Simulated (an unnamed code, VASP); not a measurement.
## ZnSiAs2: VASP beside the unnamed code

One calculation is typed for both programs; each brings its own data sets. How far apart do they land? The cell is taken from a series of runs on this material, whose earlier steps may have relaxed, scaled, displaced or heated it; both programs get it as it stands.

Program: the unnamed code. Level of theory: plane waves, with VASP 6.6.1 beside it; PBE with D3(BJ). Results are calculated unless marked as measured.

## Step 1: Set-up

It takes space group I-42d (No. 122, tetragonal). The conventional cell has a = 5.607 Å, b = 5.607 Å, c = 10.939 Å, α = 90.00°, β = 90.00°, γ = 90.00°. Zn has 4 As at 2.45 Å nearest. Nearest to Si lie 4 As at 2.37 Å. Nearest to As lie 2 Si at 2.37 Å and 2 Zn at 2.45 Å. Farther neighbours are not listed.

## Step 2: VASP: relaxation of cell and atoms, PBE with D3(BJ)

The relaxed volume is the usual yardstick between codes: in a stiff, nearly cubic crystal its relative difference is about their pressure difference at one cell divided by the bulk modulus.

Lines of VASP's logs that name or quote its potential files are left out.

The input, INCAR:

```
SYSTEM = ZnSiAs2
PREC = Accurate
ENCUT = 500
EDIFF = 1E-07
NELM = 120
ISMEAR = 0
SIGMA = 0.02
LREAL = .FALSE.
ALGO = Normal
GGA = PE
IVDW = 12
NBANDS = 34
LORBIT = 11
LWAVE = .FALSE.
LCHARG = .FALSE.
ISIF = 3
IBRION = 2
NSW = 80
EDIFFG = -0.005
LASPH = .TRUE.
GGA_COMPAT = .FALSE.
NELMIN = 4
EFERMI = MIDGAP
KPAR = 2
```

The input, POSCAR:

```
ZnSiAs2
1.0
   -2.8034810000      2.8034810000      5.4693400000
    2.8034810000     -2.8034810000      5.4693400000
    2.8034810000      2.8034810000     -5.4693400000
Zn Si As
2 2 4
Direct
    0.0000000000      0.0000000000      0.0000000000
    0.7500000000      0.2500000000      0.5000000000
    0.5000000000      0.5000000000      0.0000000000
    0.2500000000      0.7500000000      0.5000000000
    0.8750000892      0.8622083135      0.4872084027
    0.1377916865      0.6250000892      0.0127917757
    0.6122083135      0.1250000892      0.9872084027
    0.3750000892      0.3877916865      0.5127917757
```

The input, KPOINTS:

```
Automatic mesh
0
Gamma
6 6 6
0 0 0
```

PAW data sets: Zn, Si and As (PBE family, release 64).

Started as:

```sh
$ mpirun -np 2 vasp_std
```

Numbers of over 12 decimals in the logs are rounded to 6 here.

The log of the run:

```text
[banner, memory and clock lines left out]
running    2 mpi-ranks, on    1 nodes
 distrk:  each k-point on    1 cores,    2 groups
 distr:  one band on    1 cores,    1 groups

 POSCAR found type information on POSCAR ZnSiAs
 POSCAR found :  3 types and       8 ions
 LDA part: xc-table for (Slater+PW92), standard interpolation
 POSCAR, INCAR and KPOINTS ok, starting setup
 FFT: planning ... GRIDC
 FFT: planning ... GRID_SOFT
 FFT: planning ... GRID
 WAVECAR not read
 entering main loop
       N       E                     dE             d eps       ncg     rms          rms(c)
DAV:   1     0.314227115288E+03    0.31423E+03   -0.21866E+04  2040   0.148E+03
DAV:   2    -0.152180242864E+01   -0.31575E+03   -0.30426E+03  2176   0.321E+02
DAV:   3    -0.332272283994E+02   -0.31705E+02   -0.31275E+02  2440   0.105E+02
DAV:   4    -0.340887762619E+02   -0.86155E+00   -0.85830E+00  2462   0.169E+01
DAV:   5    -0.341000288080E+02   -0.11253E-01   -0.11242E-01  2464   0.195E+00    0.835E+00
DAV:   6    -0.333408449033E+02    0.75918E+00   -0.23020E+00  2666   0.348E+01    0.582E+00
DAV:   7    -0.332729660711E+02    0.67879E-01   -0.12127E+00  2202   0.687E+00    0.218E+00
DAV:   8    -0.332697376628E+02    0.32284E-02   -0.28344E-02  2554   0.995E-01    0.612E-01
DAV:   9    -0.332695122110E+02    0.22545E-03   -0.94693E-03  2624   0.116E+00    0.129E-01
DAV:  10    -0.332696855929E+02   -0.17338E-03   -0.22093E-03  2898   0.657E-01    0.645E-02
DAV:  11    -0.332698306712E+02   -0.14508E-03   -0.47339E-04  2306   0.192E-01    0.275E-02
DAV:  12    -0.332698592318E+02   -0.28561E-04   -0.63502E-05  2418   0.758E-02    0.790E-03
DAV:  13    -0.332698633409E+02   -0.41091E-05   -0.12970E-05  2222   0.250E-02    0.377E-03
DAV:  14    -0.332698639296E+02   -0.58872E-06   -0.14560E-06  2532   0.625E-03    0.110E-03
DAV:  15    -0.332698639646E+02   -0.34993E-07   -0.53027E-07  2168   0.534E-03
   1 F= -.36075362E+02 E0= -.36075362E+02  d E =-.360754E+02
[...]
2 F= -.36076236E+02 E0= -.36076236E+02  d E =-.873271E-03
[...]
3 F= -.36076236E+02 E0= -.36076236E+02  d E =-.873411E-03
[...]
4 F= -.36076428E+02 E0= -.36076428E+02  d E =-.191824E-03
 trial-energy change:   -0.000192  1 .order   -0.000195   -0.000312   -0.000078
 step:   1.3725(harm=  1.3284)  dis= 0.00273  next Energy=   -36.076442 (dE=-0.207E-03)
 bond charge predicted
       N       E                     dE             d eps       ncg     rms          rms(c)
DAV:   1    -0.332600738813E+02   -0.69931E-03   -0.13409E-03  2170   0.291E-01    0.362E-02
DAV:   2    -0.332600665196E+02    0.73618E-05   -0.18146E-04  2772   0.192E-01    0.131E-02
DAV:   3    -0.332600641670E+02    0.23526E-05   -0.95088E-06  2228   0.246E-02    0.705E-03
DAV:   4    -0.332600625574E+02    0.16096E-05   -0.18551E-06  2330   0.101E-02    0.140E-03
DAV:   5    -0.332600625674E+02   -0.99899E-08   -0.32067E-07  1728   0.705E-03
   5 F= -.36076438E+02 E0= -.36076438E+02  d E =-.202359E-03
 curvature:  -0.77 expect dE=-0.656E-06 dE for cont linesearch -0.526E-06
 trial: gam= 0.00000 g(F)=  0.409E-06 g(S)=  0.438E-06 ort =-0.159E-04 (trialstep = 0.107E+01)
 search vector abs. value=  0.847E-06
 reached required accuracy - stopping structural energy minimisation
```

OUTCAR, selected parts (step 2):

```text
ion  position               nearest neighbor table
   1  0.000  0.000  0.000-   6 2.45   5 2.45   8 2.45   7 2.45
   2  0.750  0.250  0.500-   8 2.45   7 2.45   6 2.45   5 2.45
   3  0.500  0.500  0.000-   7 2.37   8 2.37   5 2.37   6 2.37
   4  0.250  0.750  0.500-   5 2.37   6 2.37   7 2.37   8 2.37
   5  0.875  0.862  0.487-   4 2.37   3 2.37   1 2.45   2 2.45
   6  0.138  0.625  0.013-   4 2.37   3 2.37   1 2.45   2 2.45
   7  0.612  0.125  0.987-   3 2.37   4 2.37   2 2.45   1 2.45
   8  0.375  0.388  0.513-   3 2.37   4 2.37   2 2.45   1 2.45

  LATTYP: Found a body centered tetragonal cell.
 ALAT       =     5.6069620000
 C/A-ratio  =     1.9509103147

 Subroutine GETGRP returns: Found  8 space group operations
 (whereof  4 operations were pure point group operations)

The static configuration has the point symmetry S_4 .
 The point group associated with its full space group is D_2d.

 Found     30 irreducible k-points:

   k-points           NKPTS =     30   k-points in BZ     NKDIM =     30   number of bands    NBANDS=     34

   dimension x,y,z NGX =    50 NGY =   50 NGZ =   50
   dimension x,y,z NGXF=   100 NGYF=  100 NGZF=  100

   ENCUT  =  500.0 eV  36.75 Ry    6.06 a.u.  12.32 12.32 12.32*2*pi/ulx,y,z

   NELECT =      52.0000    total number of electrons

 k-points in reciprocal lattice and weights: Automatic mesh
   0.00000000  0.00000000  0.00000000       0.005
   0.16666667 -0.00000000  0.00000000       0.037
   0.33333333 -0.00000000  0.00000000       0.037
   0.50000000 -0.00000000  0.00000000       0.019
   0.16666667  0.16666667  0.00000000       0.037
   0.33333333  0.16666667  0.00000000       0.074
   0.50000000  0.16666667  0.00000000       0.074
  -0.33333333  0.16666667 -0.00000000       0.074
  -0.16666667  0.16666667  0.00000000       0.019
[...]
-0.33333333 -0.33333333  0.33333333       0.009
   0.50000000  0.50000000  0.50000000       0.005

 Edisp (eV)   -2.81705

 average (electrostatic) potential at core
       1 -35.4509       2 -35.4509       3 -86.2097       4 -86.2097       5 -50.4588
       6 -50.4588       7 -50.4588       8 -50.4588

 E-fermi :   4.4158

 k-point     1 :       0.0000    0.0000    0.0000
  band No.  band energies     occupation
    ...
     22       1.4146      2.00000
     23       1.4146      2.00000
     24       3.7130      2.00000
     25       3.7130      2.00000
     26       3.8510      2.00000
     27       4.9806      0.00000
     28       5.0067      0.00000
     29       5.5477      0.00000
     30       6.8064      0.00000
     31       6.8064      0.00000
    ...

 k-point     2 :       0.1667   -0.0000    0.0000
  band No.  band energies     occupation
    ...
     22       1.3676      2.00000
     23       1.5246      2.00000
     24       2.5170      2.00000
     25       3.3296      2.00000
     26       3.6473      2.00000
     27       5.4943      0.00000
     28       5.8671      0.00000
     29       6.1190      0.00000
     30       6.6101      0.00000
     31       6.8391      0.00000
    ...

 k-point     3 :       0.3333   -0.0000    0.0000
  band No.  band energies     occupation
    ...
     22       0.9634      2.00000
     23       1.4943      2.00000
     24       2.0797      2.00000
     25       2.6518      2.00000
     26       3.2747      2.00000
     27       5.8981      0.00000
     28       6.3004      0.00000
     29       6.5304      0.00000
     30       6.8885      0.00000
     31       7.3099      0.00000
    ...

 Edisp (eV)   -2.81638

  Total      -0.00558    -0.00558     0.00323     0.00000     0.00000     0.00000
  in kB      -0.05215    -0.05215     0.03019     0.00000     0.00000     0.00000
  external pressure =       -0.02 kB  Pullay stress =        0.00 kB

  energy-cutoff  :      500.00
  volume of cell :      171.34
      direct lattice vectors                 reciprocal lattice vectors
    -2.801392410  2.801392410  5.458107166     0.000000000  0.178482671  0.091606849
     2.801392410 -2.801392410  5.458107166     0.178482671  0.000000000  0.091606849
     2.801392410  2.801392410 -5.458107166     0.178482671  0.178482671  0.000000000

 POSITION                                       TOTAL-FORCE (eV/Angst)
 -----------------------------------------------------------------------------------
     -0.00000      0.00000      0.00000         0.000000      0.000000      0.000000
      0.00000      2.80139      2.72905         0.000000      0.000000     -0.000000
      0.00000      0.00000      5.45811         0.000000      0.000000     -0.000000
      2.80139      0.00000      2.72905         0.000000      0.000000     -0.000000
      1.33429      1.40070      6.82263        -0.001455      0.000000     -0.000000
      1.40070     -1.33429      4.09358         0.000000      0.001455      0.000000
      1.40070      4.13568     -1.36453         0.000000     -0.001455     -0.000000
      1.46710      1.40070      1.36453         0.001455     -0.000000      0.000000
 -----------------------------------------------------------------------------------
    total drift:                               -0.000174     -0.000174     -0.000001

  FREE ENERGIE OF THE ION-ELECTRON SYSTEM (eV)
  ---------------------------------------------------
  free  energy   TOTEN  =       -36.0764381955 eV

  energy  without entropy=      -36.0764381955  energy(sigma->0) =      -36.07643820

 reached required accuracy - stopping structural energy minimisation

 total charge
# of ion       s       p       d       tot
------------------------------------------
    1        0.580   0.509   9.750  10.839
    2        0.580   0.509   9.750  10.839
    3        0.756   0.844   0.000   1.600
    4        0.756   0.844   0.000   1.600
    5        1.210   1.601   0.040   2.851
    6        1.210   1.601   0.040   2.851
    7        1.210   1.601   0.040   2.851
    8        1.210   1.601   0.040   2.851
--------------------------------------------------
tot          7.512   9.110  19.661  36.283

[... 3 further parts left out ...]
```

The run keeps the 8 symmetry operations of its start, so it cannot find a distortion of lower symmetry.

[end of part 1 of 2]

[Lines on the potential files, build, host, timing and source positions are cut from VASP's logs without a mark.]

[Logs are printed without paths, hosts, clocks, repeated set-up lines and the standing remarks that a program may print on its own settings, such as how far it seeks lower states.]

[Hosts, paths, dates, database ids (printed as entryN), source tags and the programs' standing remarks are cut or masked in the printed files.]

[VASP runs that did not converge can be left out without a line of their own.]
